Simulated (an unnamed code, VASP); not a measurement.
# K2Se (Fm-3m): VASP beside the unnamed code

Aim: how closely do two programs agree when they are given the same cell, functional and k mesh? The cell is taken from a series of runs on this material, whose earlier steps may have relaxed, scaled, displaced or heated it; both programs get it as it stands.

Program: the unnamed code. Level of theory: plane waves, with VASP 6.6.1 beside it; PBE. Results are calculated unless marked as measured.

## Step 1: Set-up

It takes space group Fm-3m (No. 225, cubic). The conventional cell has a = 7.672 Å, b = 7.672 Å, c = 7.672 Å, α = 90.00°, β = 90.00°, γ = 90.00°. Nearest to K lie 4 Se at 3.32 Å. Se has 8 K at 3.32 Å nearest. Farther neighbours and most contacts between anions are not listed.

## Step 2: unnamed code: relaxation of cell and atoms, PBE

The unnamed code runs on its default PAW (the set named soft_2) files.

The relaxed volume is the usual yardstick between codes: in a stiff, nearly cubic crystal its relative difference is about their pressure difference at one cell divided by the bulk modulus.

Contents of input.yaml:

```yaml
crystal:
  lattice:
    - [0.0, 3.8359557, 3.8359557]
    - [3.8359557, 0.0, 3.8359557]
    - [3.8359557, 3.8359557, 0.0]
  atoms:
    - { symbol: K, position: [0.25, 0.25, 0.25] }
    - { symbol: K, position: [0.75, 0.75, 0.75] }
    - { symbol: Se, position: [0.0, 0.0, 0.0] }
basis:
  ecutwfc: 420
  xc_grid: 2
hamiltonian:
  xc: pbe
kpoints:
  mp_grid: { grid: [6, 6, 6] }
scf:
  occupations: { method: fermi_dirac, width: 0.01 }
  max_iter: 150
output:
  forces: true
  stress: true
relax:
  f_tol: 0.01
  max_steps: 60
  cell: {}
checkpoint:
  write: "../pbe.run"
  compress: false
  write_wavefunctions: false
  write_every: 100000
```

Started as:

```sh
dft run input.yaml --threads 1 --pin off --max-ram 2355MiB --backend cpu --events-out ev --progress --plain --runs-dir out
```

Numbers of over 12 decimals in the logs are rounded to 6 here.

Output:

```text
Engine: dft, x86_64-unknown-linux-gnu
Pseudopotentials: kind: paw
Pseudopotential: K, paw, valence charge 9, recommended cutoff 420 eV (normal), K.paw
Pseudopotential: Se, paw, valence charge 16, recommended cutoff 420 eV (normal), Se.paw
Functional definition: PBE
  parameter kappa = 0.804
  parameter beta = 0.066725
  exchange = pbe_x(kappa = kappa, mu = beta*pi^2/3)
  correlation = pbe_c(beta = beta)
Crystal: 3 atoms, lattice volume = 112.889 Å³
Basis set: ecut = 420 eV, 2229 PW (Γ), exchange–correlation on 80×80×80 points (8 copies of the dense FFT grid, shifted against one another)
Bands: 21, of which v1, the nominal top of the filled ones, is band 17 counted from 1 (16 counted from 0)
Symmetry: 48 space group operations
Space group: Fm-3m (ITA 225), of the structure as read, at distance tolerance 4.8e-5 Å
k-points: 16 of 216
Non-local potential: K, projectors of the file, l = 0: 3, l = 1: 2, l = 2: 2
Non-local potential: Se, projectors of the file, l = 0: 2, l = 1: 2, l = 2: 3, l = 3: 1
PAW form: soft (Blöchl's): semilocal exchange-correlation on the pseudo side does not see the compensation charge
PAW one-centre angular grid: K, 110 points (default); XC on 64 Gauss nodes
PAW one-centre angular grid: Se, 590 points (default); XC on 64 Gauss nodes
Initial density: superposition of atomic densities (neutral atoms: chi_scale 0, normalization atom), corrected by the library's trained network
Initial wavefunctions: pseudopotential atomic-orbital guess
Functional: x = pbe(κ = 0.804, μ = 0.219515), c = pbe(β = 0.066725)
SCF iter   1: F=—  HF=-8547.971136 eV  |F-HF|=—  |Δ(HF+E_count)|=         —  Δρ=5.14e-4  dr2=4.14e-4  ethr=1.77e-3  ⟨swp⟩=6.6  Hψ=1690  notcnv=0
preconditioner: auto → none  [insulator: Δε(μ)=2.174 eV  Ē_g=13.923 eV  σ=0.010 eV  W_gap=1.00  n_scr=14 (ndim 8)  ℏωp=15.6 eV  f_vac=0.192  D(μ)=0.00/eV (n_scr^D=0)  ε∞_Penn≈2.3]
SCF iter   2: F=—  HF=-8547.969962 eV  |F-HF|=—  |Δ(HF+E_count)|=   1.17e-3  Δρ=2.57e-4  dr2=1.35e-4  ethr=1.22e-6  ⟨swp⟩=2.2  Hψ=724  notcnv=0
SCF iter   3: F=—  HF=-8547.969947 eV  |F-HF|=—  |Δ(HF+E_count)|=   1.53e-5  Δρ=1.03e-4  dr2=1.13e-5  ethr=3.98e-7  ⟨swp⟩=2.0  Hψ=426  notcnv=0
SCF iter   4: F=—  HF=-8547.969985 eV  |F-HF|=—  |Δ(HF+E_count)|=   3.83e-5  Δρ=4.56e-5  dr2=2.22e-6  ethr=3.33e-8  ⟨swp⟩=2.0  Hψ=587  notcnv=0
SCF iter   5: F=—  HF=-8547.969985 eV  |F-HF|=—  |Δ(HF+E_count)|=   2.19e-7  Δρ=2.21e-5  dr2=5.40e-7  ethr=6.52e-9  ⟨swp⟩=2.0  Hψ=604  notcnv=0
SCF iter   6: F=-8547.969985 eV  HF=-8547.969985 eV  |F-HF|=7.81e-9  |Δ(HF+E_count)|=   5.71e-8  Δρ=1.24e-6  dr2=5.16e-9  ethr=2.94e-10  ⟨swp⟩=2.2  Hψ=1182  notcnv=0
SCF 1 converged in 6 iterations: F = -8547.969985 eV  dr2 = 5.16e-9
  greatest PAW one-centre occupation: 1.000 electrons in one spin orbital (limit 2), on the Se atom at site 2 (counted from 0), in its partial waves of l = 2
relax step   1: F+E_penalty+E_count = -8547.96998464 eV  Δ(F+E_penalty+E_count) = +0.000e0 eV  max|allowed force component| = 6.168e-18 eV/Å  Δτ_max = 0.0000 Å  P = +0.490 GPa  Ω = 112.889 Å³  (6 SCF iters, dr2 threshold 1.00e-7 eV, accepted)
[...]
relax step   2: F+E_penalty+E_count = -8547.97372175 eV  Δ(F+E_penalty+E_count) = -3.737e-3 eV  max|allowed force component| = 2.814e-17 eV/Å  Δτ_max = 0.0000 Å  P = +0.235 GPa  Ω = 114.560 Å³  energy of the carried Pulay correction = -2.558e-5 eV  (5 SCF iters, dr2 threshold 3.00e-7 eV, accepted)
[...]
relax step   3: F+E_penalty+E_count = -8547.97489234 eV  Δ(F+E_penalty+E_count) = -1.171e-3 eV  max|allowed force component| = 4.934e-17 eV/Å  Δτ_max = 0.0000 Å  P = +0.011 GPa  Ω = 116.136 Å³  energy of the carried Pulay correction = -4.937e-5 eV  (5 SCF iters, dr2 threshold 1.37e-7 eV, accepted)
[...]
relax step   4: F+E_penalty+E_count = -8547.97493713 eV  Δ(F+E_penalty+E_count) = -4.479e-5 eV  max|allowed force component| = 4.703e-17 eV/Å  Δτ_max = 0.0000 Å  P = +0.011 GPa  Ω = 116.136 Å³  stress off target by 1.06e-2 GPa  SCF on the basis re-selected at this cell (its energy is not comparable with the rows above)  (8 SCF iters)
basis re-selected at this cell: Δ(F+E_penalty+E_count) = -4.479e-5 eV, ΔP = -0.000 GPa vs the last step (what re-selecting the basis moved, of the pressure what is left beyond the Pulay correction that the steps carried, after the strain that the cell walked since its last selection, with what the two solves' SCF thresholds leave and, on support functions, any second-order correction that the steps lacked; it is no m [...]
SCF converged after 8 iterations
Free energy (F): -8547.974937 eV
Harris-Foulkes:  -8547.974937 eV  (|F-HF|=3.64e-12)
Internal energy: -8547.974937 eV  (E = F + TS)
E sigma→0 (E₀):  -8547.974937 eV
Fermi energy:    3.714619 eV
--- Per-component energies (eV) ---
  E_band       = -651.750064
  E_kinetic    = 627.460226
  E_local      = -4317.825970  (includes V_loc(G=0)·N_el)
  E_nonlocal   = -570.567389
  E_hartree    = 1938.527448
  E_xc         = -375.418430
  E_vxc        = -429.102730  (∫ρ·V_xc dr)
  E_paw        = -3474.998677  (= ΣΔE_a)
  E_vpaw       = 161.231475  (= ΣTr[D̂ρ^β])
  E_aug_tail   = -0.000599  (compensation charges beyond the density's cutoff)
  E_ewald      = -2375.151546
  E_smearing   = -0.000000  (= −TS)
  E_closure    = -0.000000  (closes the sum)
  Σ components = -8547.974937   (vs F -8547.974937, Δ=0.00e0)
--- Forces (eV/Å), atoms counted from 1 ---
  atom   1  K     -0.00000000    -0.00000000    -0.00000000
  atom   2  K      0.00000000     0.00000000     0.00000000
  atom   3  Se     0.00000000    -0.00000000     0.00000000
  max |Σ_I F_I| component: 9.25e-18 eV/Å
--- Stress (GPa, compression-positive) ---
        0.010596      -0.000000      -0.000000
       -0.000000       0.010596       0.000000
       -0.000000      -0.000000       0.010596
  P = ⅓ Tr σ = 0.0106 GPa (0.106 kbar)
--- Relaxed structure (3 steps of the walk, 3 accepted, 1 SCFs on fresh bases) ---
  F+E_penalty+E_count = -8547.97493713 eV   max|allowed force component| = 4.703e-17 eV/Å   (the final SCF, on the basis selected at the relaxed cell)
  cell:  # Å, volume = 116.1356 Å³
    - [0, 3.872385, 3.872385]
    - [3.872385, 0, 3.872385]
    - [3.872385, 3.872385, 0]
  atoms:
    - { symbol: K, position: [0.250000, 0.250000, 0.250000] }
    - { symbol: K, position: [0.750000, 0.750000, 0.750000] }
    - { symbol: Se, position: [0, 0, 0] }
```

Wall time 6 s (1 thread of Intel Xeon 6975P-C (Granite Rapids), shared host); peak memory 0.43 GiB.

In the SCF lines HF is the Harris–Foulkes energy and dr2 the Hartree energy of the density residual, in eV; the loop may stop once dr2 is under the threshold and the program's other checks hold. Hψ counts applications of the Hamiltonian.

## Step 3: VASP: relaxation of cell and atoms, PBE

The same cell, functional, mesh and smearing now go to VASP, with its own data sets.

Lines of VASP's logs that name or quote its potential files are left out.

Contents of INCAR:

```
PREC     = Accurate       # precision mode
ENCUT    = 600            # plane-wave cutoff, eV
EDIFF    = 1E-6           # SCF threshold, eV
ISMEAR   = -1             # smearing method
SIGMA    = 0.01           # smearing width, eV
LREAL    = False          # projectors in reciprocal space
LASPH    = True           # aspherical terms in the spheres
NELM     = 100            # most SCF steps
ALGO     = Normal         # electronic algorithm
ISIF     = 3              # what is computed and relaxed
LWAVE    = False          # write WAVECAR
LCHARG   = False          # write CHGCAR
GGA      = PE             # functional
IBRION   = 2              # ionic algorithm
NSW      = 80             # ionic steps
EDIFFG   = -0.01          # ionic threshold
```

Contents of POSCAR:

```
K2Se
1.0
    0.0000000000      3.8359557000      3.8359557000
    3.8359557000      0.0000000000      3.8359557000
    3.8359557000      3.8359557000      0.0000000000
K Se
2 1
Direct
    0.2500000000      0.2500000000      0.2500000000
    0.7500000000      0.7500000000      0.7500000000
    0.0000000000      0.0000000000      0.0000000000
```

Contents of KPOINTS:

```
regular mesh
0
Gamma
  6 6 6
```

The projector-augmented-wave data sets are K_sv and Se (PBE family, release 64).

Started as:

```sh
mpirun -np 1 vasp_std > vasp.out
```

Output:

```text
[banner, memory and clock lines left out]
POSCAR found type information on POSCAR K Se
 POSCAR found :  2 types and       3 ions
 LDA part: xc-table for (Slater+PW92), standard interpolation
 POSCAR, INCAR and KPOINTS ok, starting setup
 FFT: planning ... GRIDC
 FFT: planning ... GRID_SOFT
 FFT: planning ... GRID
 WAVECAR not read
 entering main loop
N       E                     dE             d eps       ncg     rms          rms(c)
DAV:   1     0.168086466010E+03    0.16809E+03   -0.11922E+04   512   0.145E+03
DAV:   2     0.391930273229E+01   -0.16417E+03   -0.16062E+03   544   0.350E+02
DAV:   3    -0.960563692548E+01   -0.13525E+02   -0.13475E+02   960   0.809E+01
DAV:   4    -0.994858487037E+01   -0.34295E+00   -0.34284E+00   720   0.120E+01
DAV:   5    -0.996488316779E+01   -0.16298E-01   -0.16298E-01   864   0.152E+00    0.483E+00
DAV:   6    -0.898482334585E+01    0.98006E+00   -0.25299E+00   664   0.655E+00    0.394E+00
DAV:   7    -0.888884161591E+01    0.95982E-01   -0.10365E+00   656   0.351E+00    0.254E+00
DAV:   8    -0.891740750231E+01   -0.28566E-01   -0.22995E-01   544   0.215E+00    0.728E-01
DAV:   9    -0.890708861024E+01    0.10319E-01   -0.58928E-02   672   0.789E-01    0.307E-01
DAV:  10    -0.891110949159E+01   -0.40209E-02   -0.72357E-03   512   0.380E-01    0.582E-02
DAV:  11    -0.891145417358E+01   -0.34468E-03   -0.12169E-03   728   0.116E-01    0.420E-02
DAV:  12    -0.891160063253E+01   -0.14646E-03   -0.39783E-04   520   0.811E-02    0.190E-02
DAV:  13    -0.891160216981E+01   -0.15373E-05   -0.55944E-06   640   0.146E-02    0.501E-03
DAV:  14    -0.891160266829E+01   -0.49848E-06   -0.34364E-06   488   0.996E-03
   1 F= -.89116027E+01 E0= -.89116027E+01  d E =-.891160E+01
       N       E                     dE             d eps       ncg     rms          rms(c)
DAV:   1    -0.896238059861E+01   -0.50778E-01   -0.12019E+00   600   0.106E+01    0.151E+00
DAV:   2    -0.892749881580E+01    0.34882E-01   -0.11232E-01   768   0.291E+00    0.624E-01
DAV:   3    -0.891617286879E+01    0.11326E-01   -0.32447E-02   904   0.141E+00    0.495E-01
DAV:   4    -0.891648450971E+01   -0.31164E-03   -0.16012E-03   952   0.184E-01    0.216E-01
DAV:   5    -0.891654149380E+01   -0.56984E-04   -0.21905E-03   952   0.261E-01    0.434E-02
DAV:   6    -0.891652748527E+01    0.14009E-04   -0.48344E-05   888   0.486E-02    0.241E-02
DAV:   7    -0.891652346093E+01    0.40243E-05   -0.11740E-05   536   0.256E-02    0.642E-03
DAV:   8    -0.891652436101E+01   -0.90008E-06   -0.11847E-06   544   0.989E-03
   2 F= -.89165244E+01 E0= -.89165244E+01  d E =-.492169E-02
       N       E                     dE             d eps       ncg     rms          rms(c)
DAV:   1    -0.894255605030E+01   -0.26033E-01   -0.65141E-01   600   0.776E+00    0.110E+00
DAV:   2    -0.892352040145E+01    0.19036E-01   -0.60798E-02   768   0.214E+00    0.455E-01
DAV:   3    -0.891741587138E+01    0.61045E-02   -0.17968E-02   904   0.105E+00    0.358E-01
DAV:   4    -0.891759216944E+01   -0.17630E-03   -0.83147E-04   936   0.140E-01    0.156E-01
DAV:   5    -0.891761856148E+01   -0.26392E-04   -0.11649E-03   960   0.189E-01    0.310E-02
DAV:   6    -0.891761113776E+01    0.74237E-05   -0.25307E-05   888   0.356E-02    0.175E-02
DAV:   7    -0.891760776256E+01    0.33752E-05   -0.61060E-06   552   0.185E-02    0.483E-03
DAV:   8    -0.891760847656E+01   -0.71400E-06   -0.59636E-07   488   0.700E-03
   3 F= -.89176085E+01 E0= -.89176085E+01  d E =-.600581E-02
[... lines that VASP prints between these steps are left out, but for these:]
 reached required accuracy - stopping structural energy minimisation
```

Hardware: 1 MPI rank of an x86-64 processor (model not recorded), shared host.

From OUTCAR (step 3):

```text
 ion  position               nearest neighbor table
   1  0.250  0.250  0.250-
   2  0.750  0.750  0.750-
   3  0.000  0.000  0.000-

----------------------------------------------------------------------------------------

  volume of cell :     112.8888

  direct lattice vectors                    reciprocal lattice vectors
     0.000000000  3.835955700  3.835955700    -0.130345614  0.130345614  0.130345614
     3.835955700  0.000000000  3.835955700     0.130345614 -0.130345614  0.130345614
     3.835955700  3.835955700  0.000000000     0.130345614  0.130345614 -0.130345614

 Following reciprocal coordinates:
            Coordinates               Weight
  0.000000  0.000000  0.000000      1.000000
  0.166667  0.000000  0.000000      8.000000
  0.333333  0.000000  0.000000      8.000000
  0.500000  0.000000  0.000000      4.000000
  0.166667  0.166667  0.000000      6.000000
  0.333333  0.166667  0.000000     24.000000
  0.500000  0.166667  0.000000     24.000000
 -0.333333  0.166667  0.000000     24.000000
 -0.166667  0.166667  0.000000     12.000000
  0.333333  0.333333  0.000000      6.000000
  0.500000  0.333333  0.000000     24.000000
 -0.333333  0.333333  0.000000     12.000000
  0.500000  0.500000  0.000000      3.000000
  0.500000  0.333333  0.166667     24.000000
 -0.333333  0.333333  0.166667     24.000000
 -0.333333  0.500000  0.166667     12.000000
   k-points           NKPTS =     16   k-points in BZ     NKDIM =     16   number of bands    NBANDS=     16
   number of dos      NEDOS =    301   number of ions     NIONS =      3
   total plane-waves  NPLWV = 110592
   dimension x,y,z NGX =    48 NGY =   48 NGZ =   48
   dimension x,y,z NGXF=    96 NGYF=   96 NGZF=   96
   ions per type =               2   1
   NGX,Y,Z   is equivalent  to a cutoff of  14.71, 14.71, 14.71 a.u.
   NGXF,Y,Z  is equivalent  to a cutoff of  29.42, 29.42, 29.42 a.u.
 SYSTEM =  unknown system
[...]
12      -0.7476      2.00000
     13       3.6691      0.00000
     14       3.9146      0.00000
     15       4.7665      0.00000
     16       4.7665      0.00000

 k-point     5 :       0.1667    0.1667    0.0000
  band No.  band energies     occupation
      1     -30.1218      2.00000
      2     -30.0818      2.00000
      3     -13.7036      2.00000
      4     -13.7036      2.00000
      5     -13.6423      2.00000
      6     -13.6102      2.00000
      7     -13.5242      2.00000
      8     -13.5242      2.00000
      9     -10.6747      2.00000
     10      -1.1007      2.00000
     11      -0.8069      2.00000
     12      -0.8069      2.00000
     13       2.0763      0.00000
     14       4.2986      0.00000
     15       4.7807      0.00000
     16       5.9140      0.00000

 k-point     6 :       0.3333    0.1667    0.0000
  band No.  band energies     occupation
      1     -30.1155      2.00000
      2     -30.0877      2.00000
      3     -13.7131      2.00000
      4     -13.7008      2.00000
      5     -13.6743      2.00000
      6     -13.5947      2.00000
      7     -13.5367      2.00000
      8     -13.5313      2.00000
      9     -10.6168      2.00000
     10      -1.2673      2.00000
     11      -0.8063      2.00000
     12      -0.7710      2.00000
     13       2.8474      0.00000
     14       4.1180      0.00000
     15       4.9439      0.00000
     16       5.2405      0.00000

 k-point     7 :       0.5000    0.1667    0.0000
  band No.  band energies     occupation
      1     -30.1054      2.00000
      2     -30.0974      2.00000
      3     -13.7424      2.00000
      4     -13.6835      2.00000
      5     -13.6745      2.00000
      6     -13.5728      2.00000
      7     -13.5603      2.00000
      8     -13.5508      2.00000
      9     -10.5723      2.00000
     10      -1.3005      2.00000
     11      -0.8592      2.00000
     12      -0.7423      2.00000
     13       3.3705      0.00000
     14       4.0625      0.00000
     15       4.9306      0.00000
     16       4.9969      0.00000

------------------------ aborting loop because EDIFF is reached ----------------------------------------

  FORCE on cell =-STRESS in cart. coord.  units (eV):
  Direction    XX          YY          ZZ          XY          YZ          ZX
  --------------------------------------------------------------------------------------
  augment    13.04691    13.04691    13.04691    -0.00000    -0.00000    -0.00000
  -------------------------------------------------------------------------------------
  Total        0.0031189      0.0031189      0.0031189      0.0000000      0.0000000     -0.0000000
  in kB        0.0428891      0.0428891      0.0428891      0.0000000      0.0000000     -0.0000000
  external PRESSURE =       0.0428891 kB  Pullay stress =       0.0000000 kB

 VOLUME and BASIS-vectors are now :
 -----------------------------------------------------------------------------
  energy-cutoff  :      600.00
  volume of cell :      116.51
      direct lattice vectors                 reciprocal lattice vectors
    -0.000000000  3.876543876  3.876543876    -0.128980870  0.128980870  0.128980870
     3.876543876  0.000000000  3.876543876     0.128980870 -0.128980870  0.128980870
     3.876543876  3.876543876 -0.000000000     0.128980870  0.128980870 -0.128980870

 POSITION                                       TOTAL-FORCE (eV/Angst)
 -----------------------------------------------------------------------------------
      1.93827      1.93827      1.93827         0.000000      0.000000      0.000000
      5.81482      5.81482      5.81482        -0.000000     -0.000000     -0.000000
      0.00000      0.00000      0.00000         0.000000     -0.000000      0.000000
 -----------------------------------------------------------------------------------
    total drift:                               -0.000000     -0.000000      0.000000

  FREE ENERGIE OF THE ION-ELECTRON SYSTEM (eV)
  ---------------------------------------------------
  free  energy   TOTEN  =        -8.9176084766 eV

  energy  without entropy=       -8.9176084766  energy(sigma->0) =       -8.91760848

 reached required accuracy - stopping structural energy minimisation

[... 9 further parts left out ...]
```

## Step 4: Side by side

Known differences besides the potentials themselves: the data sets hold 34 valence electrons in the unnamed code (on its default PAW (the set named soft_2) files) and 24 in VASP; the cutoff is 420 eV in the unnamed code and 600 eV in VASP; the unnamed code adds a Pulay correction to the stress that steers its cell, VASP none. Total energies have different zeros and are not compared.

The two programs side by side:

```tsv
quantity	unnamed code	VASP	difference
volume (Å³)	116.14	116.51	-0.32 %
edge a after relaxation, in the typed setting (Å)	5.476	5.482	-0.11 %
```

## Step 5: Results

| Property | Result |
| --- | --- |
| difference in volume (relaxation of cell and atoms, PBE) | -0.32 % |

The difference in volume is -0.32 % (relaxation of cell and atoms, PBE), within the 1.2 % picked in this series as the mark of a large difference, as far as the stopping tolerances let one tell. The data sets hold unlike numbers of valence electrons (34 in the unnamed code and 24 in VASP), so part of the differences may come from the potentials. Such differences can come from data sets, numerical settings and the points named under the comparisons, not from the functional's error against experiment.

[Lines on the potential files, build, host, timing and source positions are cut from VASP's logs without a mark.]

[Logs are printed without paths, hosts, clocks, repeated set-up lines and the standing remarks that a program may print on its own settings, such as how far it seeks lower states.]

[Hosts, paths, dates, database ids (printed as entryN), source tags and the programs' standing remarks are cut or masked in the printed files.]

[VASP runs that did not converge can be left out without a line of their own.]
